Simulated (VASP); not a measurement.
Level of theory: PBEsol GGA, VASP's PBE PAW potentials (set 64) (plane waves; VASP). For the first row: Settings: 520 eV cut-off, 9×9×9 Γ-centred mesh, first-order Methfessel-Paxton smearing of 0.10 eV, potentials Rb_sv.

| system | energy (eV/atom) |
|---|---|
| Rb (bcc) | -1.0270 |
| Rb atom | -0.1999 |

Atoms are spin-polarised in a large box without symmetry, with the spin fixed by Hund's rule (one unpaired electron for Rb); no zero-point energy is added.

The cohesive energy of Rb is the energy of the free atom less that of the crystal per atom: -0.1999 − (-1.0270) = 0.827 eV/atom. Measured: 0.860 eV/atom at 0 K (as given by Daniel Mejia-Rodriguez et al., Physical Review B (2018), arXiv:1807.09216; static lattice: zero-point vibration energy added).

The crystal is elemental Rb in the bcc structure.
